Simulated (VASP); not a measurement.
# SrMg6Nb (P4/mmm) in VASP: single point with PBE

Aim: the single point of SrMg6Nb with PBE.

All numbers are computed with VASP 6.6.1; they aren't measurements. Logs are shortened: lines on timing, memory, paths and dates and some standing lists are left out, and cuts for length are marked.

## 1. The cell of the first run

Symmetry: P4/mmm, No. 123, tetragonal system. Conventional cell: a = 6.991 Å, b = 6.991 Å, c = 4.658 Å, α = 90.00°, β = 90.00°, γ = 90.00°. Within 4.7 Å of Sr (site symmetry 4/mmm) lie 12 Mg at 3.50 to 3.65 Å and 2 Sr at 4.66 Å. Within 4.7 Å of Mg (site symmetry mmm) lie 10 Mg at 3.41 to 4.66 Å and 2 Sr at 3.50 Å and 2 Nb at 3.50 Å. Within 4.0 Å of Mg (site symmetry m2m) lie 8 Mg at 3.01 to 3.98 Å and 2 Nb at 3.16 Å and 2 Sr at 3.65 Å. Within 4.2 Å of Nb (site symmetry 4/mmm) lie 12 Mg at 3.16 to 3.50 Å.

## 2. Single point, PBE (Ba replaced by Sr, lengths x 0.990, strained)

Input file INCAR:

```
SYSTEM = SrMg6Nb
PREC = Accurate ; ENCUT = 520
EDIFF = 1E-6 ; ISMEAR = 0
SIGMA = 0.1 ; LREAL = .FALSE.
LASPH = .TRUE. ; NELM = 100
ALGO = Normal ; ISIF = 2
LWAVE = .FALSE. ; LCHARG = .FALSE.
GGA = PE ; NBANDS = 28
```

Input file KPOINTS:

```
regular mesh
0
G
  6 6 8
  0 0 0
```

Input file POSCAR:

```
SrMg6Nb
1.0
    6.9911901386      0.0000000000      0.0000000000
    0.0000000000      6.9911901386      0.0000000000
    0.0000000000      0.0000000000      4.6583533825
Sr Mg Nb
1 6 1
Direct
    0.5000000000      0.5000000000      0.5000000000
    0.5000000000      0.0000000000      0.5000000000
    0.0000000000      0.5000000000      0.5000000000
    0.2154520000      0.7845480000      0.0000000000
    0.7845480000      0.2154520000      0.0000000000
    0.2154520000      0.2154520000      0.0000000000
    0.7845480000      0.7845480000      0.0000000000
    0.0000000000      0.0000000000      0.5000000000
```

Potentials or basis: VASP PAW PBE potentials, release 64 (Sr_sv, Mg, Nb_sv).

Launch:

```
> cat potpaw_PBE.64/Sr_sv/POTCAR potpaw_PBE.64/Mg/POTCAR potpaw_PBE.64/Nb_sv/POTCAR > POTCAR
> mpirun -np 1 vasp_std > vasp.out
```

OUTCAR:

```text
SYSTEM = SrMg6Nb
   PREC = Accurate
   ENCUT = 520
   EDIFF = 1E-6
   ISMEAR = 0
   LREAL = .FALSE.
   LASPH = .TRUE.
   NELM = 100
   ISIF = 2
   GGA = PE

 ion  position               nearest neighbor table
   1  0.500  0.500  0.500-   2 3.50   3 3.50   2 3.50   3 3.50   6 3.65   7 3.65   4 3.65   5 3.65
                             6 3.65   7 3.65   4 3.65   5 3.65
   2  0.500  0.000  0.500-   4 3.41   5 3.41   6 3.41   7 3.41   4 3.41   5 3.41   6 3.41   7 3.41
                             1 3.50   1 3.50
   3  0.000  0.500  0.500-   4 3.41   5 3.41   6 3.41   7 3.41   4 3.41   5 3.41   6 3.41   7 3.41
                             1 3.50   1 3.50
   4  0.215  0.785  0.000-   6 3.01   7 3.01   8 3.16   8 3.16   2 3.41   2 3.41   3 3.41   3 3.41
                             1 3.65   1 3.65
   5  0.785  0.215  0.000-   6 3.01   7 3.01   8 3.16   8 3.16   2 3.41   2 3.41   3 3.41   3 3.41
                             1 3.65   1 3.65
   6  0.215  0.215  0.000-   4 3.01   5 3.01   8 3.16   8 3.16   2 3.41   2 3.41   3 3.41   3 3.41
                             1 3.65   1 3.65
   7  0.785  0.785  0.000-   4 3.01   5 3.01   8 3.16   8 3.16   2 3.41   2 3.41   3 3.41   3 3.41
                             1 3.65   1 3.65
   8  0.000  0.000  0.500-   4 3.16   5 3.16   6 3.16   7 3.16   4 3.16   5 3.16   6 3.16   7 3.16

  LATTYP: Found a simple tetragonal cell.
 ALAT       =     6.9911901386
 C/A-ratio  =     0.6663176498

  Lattice vectors:

 A1 = (   6.9911901386,   0.0000000000,   0.0000000000)
 A2 = (   0.0000000000,   6.9911901386,   0.0000000000)
 A3 = (   0.0000000000,   0.0000000000,   4.6583533825)

Analysis of symmetry for initial positions (statically):
=====================================================================
 Subroutine PRICEL returns:
 Original cell was already a primitive cell.

 Routine SETGRP: Setting up the symmetry group for a
 simple tetragonal supercell.

 Subroutine GETGRP returns: Found 16 space group operations
 (whereof 16 operations were pure point group operations)
 out of a pool of 16 trial point group operations.

The static configuration has the point symmetry D_4h.

Analysis of symmetry for dynamics (positions and initial velocities):
=====================================================================
 Subroutine PRICEL returns:
 Original cell was already a primitive cell.

 Routine SETGRP: Setting up the symmetry group for a
 simple tetragonal supercell.

 Subroutine GETGRP returns: Found 16 space group operations
 (whereof 16 operations were pure point group operations)
 out of a pool of 16 trial point group operations.

The dynamic configuration has the point symmetry D_4h.
[... 120 lines left out ...]
   TEBEG  =    0.0;   TEEND  =   0.0 temperature during run
   PSTRESS=    0.0 pullay stress
   NELECT =      35.0000    total number of electrons
   NUPDOWN=      -1.0000    fix difference up-down
   EMIN   =  10.00;   EMAX   =-10.00  energy-range for DOS
   EFERMI =   0.00;   METHOD = LEGACY
   ISMEAR =     0;   SIGMA  =   0.10  broadening in eV -4-tet -1-fermi 0-gaus
   EFERMI_NEDOS =   21; number of points for ismear=-14 and -15
   IALGO  =     38    algorithm
   IMIX   =      4    mixing-type and parameters
     AMIX     =   0.40;   BMIX     =  1.00
     AMIX_MAG =   1.60;   BMIX_MAG =  1.00
  volume/ion in A,a.u.               =      28.46       192.06
  Fermi-wavevector in a.u.,A,eV,Ry     =   0.876972  1.657238 10.463978  0.769081
  Thomas-Fermi vector in A             =   1.996857
   LORBIT       =      0    0 simple, 1 ext, 2 COOP (PROOUT), +10 PAW based schemes
   GGA     = PE    functional components
   LHFCALC =     F    Hartree Fock is set to
   AEXX    =    0.0000 exact exchange contribution
   IVDW    =     0    specifies the selected vdW correction
   LEPSILON=     F    determine dielectric tensor
   LRPA    =     F    only Hartree local field effects (RPA)
 non-spin polarized calculation
 Gauss-broadening in eV      SIGMA  =   0.10
  energy-cutoff  :      520.00
  volume of cell :      227.69
 maximum number of plane-waves:      6196
 NGX is ok and might be reduce to    54
   NGX = 25   NGY = 25   NGZ = 17

 number of electron      35.0000000 magnetization

 Free energy of the ion-electron system (eV)
  ---------------------------------------------------
  ext. energy  EPLUGINS =         0.00000000
  ---------------------------------------------------
  free energy    TOTEN  =       -19.02411555 eV

  energy without entropy =      -18.98622276  energy(sigma->0) =      -19.00516916

 E-fermi :   2.3159     XC(G=0):  -8.3557

 val. band max:        2.3095130725   @ k =   0.0000   0.0000   0.0000
 cond. band min:       2.3168871358   @ k =   0.1667   0.0000   0.0000
 fundamental gap:      0.0073740633
 Fermi energy:         2.3159071273

 k-point     1 :       0.0000    0.0000    0.0000
  band No.  band energies     occupation
      1     -52.6437      2.00000
      2     -33.5321      2.00000
      3     -28.6845      2.00000
      4     -28.6845      2.00000
      5     -28.6217      2.00000
      6     -15.5785      2.00000
[... 733 lines left out ...]
     27       5.1580      0.00000
     28       5.7945      0.00000

 [... further k-points ...]

------------------------ aborting loop because EDIFF is reached ----------------------------------------

  FORCE on cell =-STRESS in cart. coord.  units (eV):
  Direction    XX          YY          ZZ          XY          YZ          ZX
  --------------------------------------------------------------------------------------
  -------------------------------------------------------------------------------------
  Total       -6.3767841     -6.3767841     -6.3511005      0.0000000      0.0000000     -0.0000000
  in kB      -44.8722285    -44.8722285    -44.6914976      0.0000000      0.0000000     -0.0000000
  external PRESSURE =     -44.8119848 kB  Pullay stress =       0.0000000 kB

 VOLUME and BASIS-vectors are now :
 -----------------------------------------------------------------------------
  energy-cutoff  :      520.00
  volume of cell :      227.69
      direct lattice vectors                 reciprocal lattice vectors
     6.991190139  0.000000000  0.000000000     0.143037163  0.000000000  0.000000000
     0.000000000  6.991190139  0.000000000     0.000000000  0.143037163  0.000000000
     0.000000000  0.000000000  4.658353382     0.000000000  0.000000000  0.214668128

 POSITION                                       TOTAL-FORCE (eV/Angst)
 -----------------------------------------------------------------------------------
      3.49560      3.49560      2.32918        -0.000000      0.000000     -0.000000
      3.49560      0.00000      2.32918        -0.000000      0.000000     -0.000000
      0.00000      3.49560      2.32918        -0.000000      0.000000     -0.000000
      1.50627      5.48492      0.00000        -0.061640      0.061640      0.000000
      5.48492      1.50627      0.00000         0.061640     -0.061640     -0.000000
      1.50627      1.50627      0.00000        -0.061640     -0.061640      0.000000
      5.48492      5.48492      0.00000         0.061640      0.061640     -0.000000
      0.00000      0.00000      2.32918        -0.000000      0.000000     -0.000000
 -----------------------------------------------------------------------------------
    total drift:                                0.000000      0.000000      0.000000

  FREE ENERGIE OF THE ION-ELECTRON SYSTEM (eV)
  ---------------------------------------------------
  free  energy   TOTEN  =       -19.0241155543 eV

  energy  without entropy=      -18.9862227638  energy(sigma->0) =      -19.00516916
```

OSZICAR:

```text
N       E                     dE             d eps       ncg     rms          rms(c)
DAV:   1     0.180274398592E+03    0.18027E+03   -0.14307E+04  2984   0.996E+02
DAV:   2    -0.100853133964E+01   -0.18128E+03   -0.17531E+03  3508   0.264E+02
DAV:   3    -0.184601330986E+02   -0.17452E+02   -0.16897E+02  5120   0.584E+01
DAV:   4    -0.197259327481E+02   -0.12658E+01   -0.12449E+01  4032   0.150E+01
DAV:   5    -0.197815698572E+02   -0.55637E-01   -0.55562E-01  4492   0.290E+00    0.178E+01
DAV:   6    -0.195906646902E+02    0.19091E+00   -0.40451E+00  4212   0.866E+00    0.813E+00
DAV:   7    -0.198318541350E+02   -0.24119E+00   -0.70673E+00  4524   0.923E+00    0.111E+01
DAV:   8    -0.190401331284E+02    0.79172E+00   -0.14085E+00  4204   0.497E+00    0.167E+00
DAV:   9    -0.190261894028E+02    0.13944E-01   -0.30159E-01  4644   0.182E+00    0.735E-01
DAV:  10    -0.190243676941E+02    0.18217E-02   -0.19544E-02  4040   0.737E-01    0.431E-01
DAV:  11    -0.190242031279E+02    0.16457E-03   -0.37570E-03  4792   0.310E-01    0.935E-02
DAV:  12    -0.190241237936E+02    0.79334E-04   -0.53269E-04  4256   0.109E-01    0.565E-02
DAV:  13    -0.190241214412E+02    0.23524E-05   -0.12553E-04  4160   0.435E-02    0.223E-02
DAV:  14    -0.190241157791E+02    0.56621E-05   -0.14357E-05  3168   0.168E-02    0.132E-02
DAV:  15    -0.190241155543E+02    0.22484E-06   -0.92798E-07  2588   0.552E-03
   1 F= -.19024116E+02 E0= -.19005169E+02  d E =-.378928E-01
```

stdout:

```text
POSCAR found type information on POSCAR SrMgNb
 POSCAR found :  3 types and       8 ions
 scaLAPACK will be used
 LDA part: xc-table for (Slater+PW92), standard interpolation
 POSCAR, INCAR and KPOINTS ok, starting setup
 FFT: planning ... GRIDC
 FFT: planning ... GRID_SOFT
 FFT: planning ... GRID
 WAVECAR not read
 entering main loop
```

It took 5.3 min on 1 thread of Intel Xeon Platinum 8259CL at 2.50GHz (Skylake/Cascade Lake), shared host; peak memory 0.54 GiB.

Results:

```
Free energy            : -19.0241 eV
Pressure               : -4.5 GPa
Largest force          : 0.087 eV/Å
Band gap on the k mesh : zero (an odd number of electrons rules out a gap without spin polarisation)
```

Forces in eV/Å, atoms in the order of the input:
```
Sr   0.000  0.000  0.000
Mg   0.000  0.000  0.000
Mg   0.000  0.000  0.000
Mg  -0.062  0.062  0.000
Mg   0.062 -0.062  0.000
Mg  -0.062 -0.062  0.000
Mg   0.062  0.062  0.000
Nb   0.000  0.000  0.000
```

Caveat: the cell differs from its parent crystal (Ba replaced by Sr, lengths x 0.990, strained); the cell stands under tension.
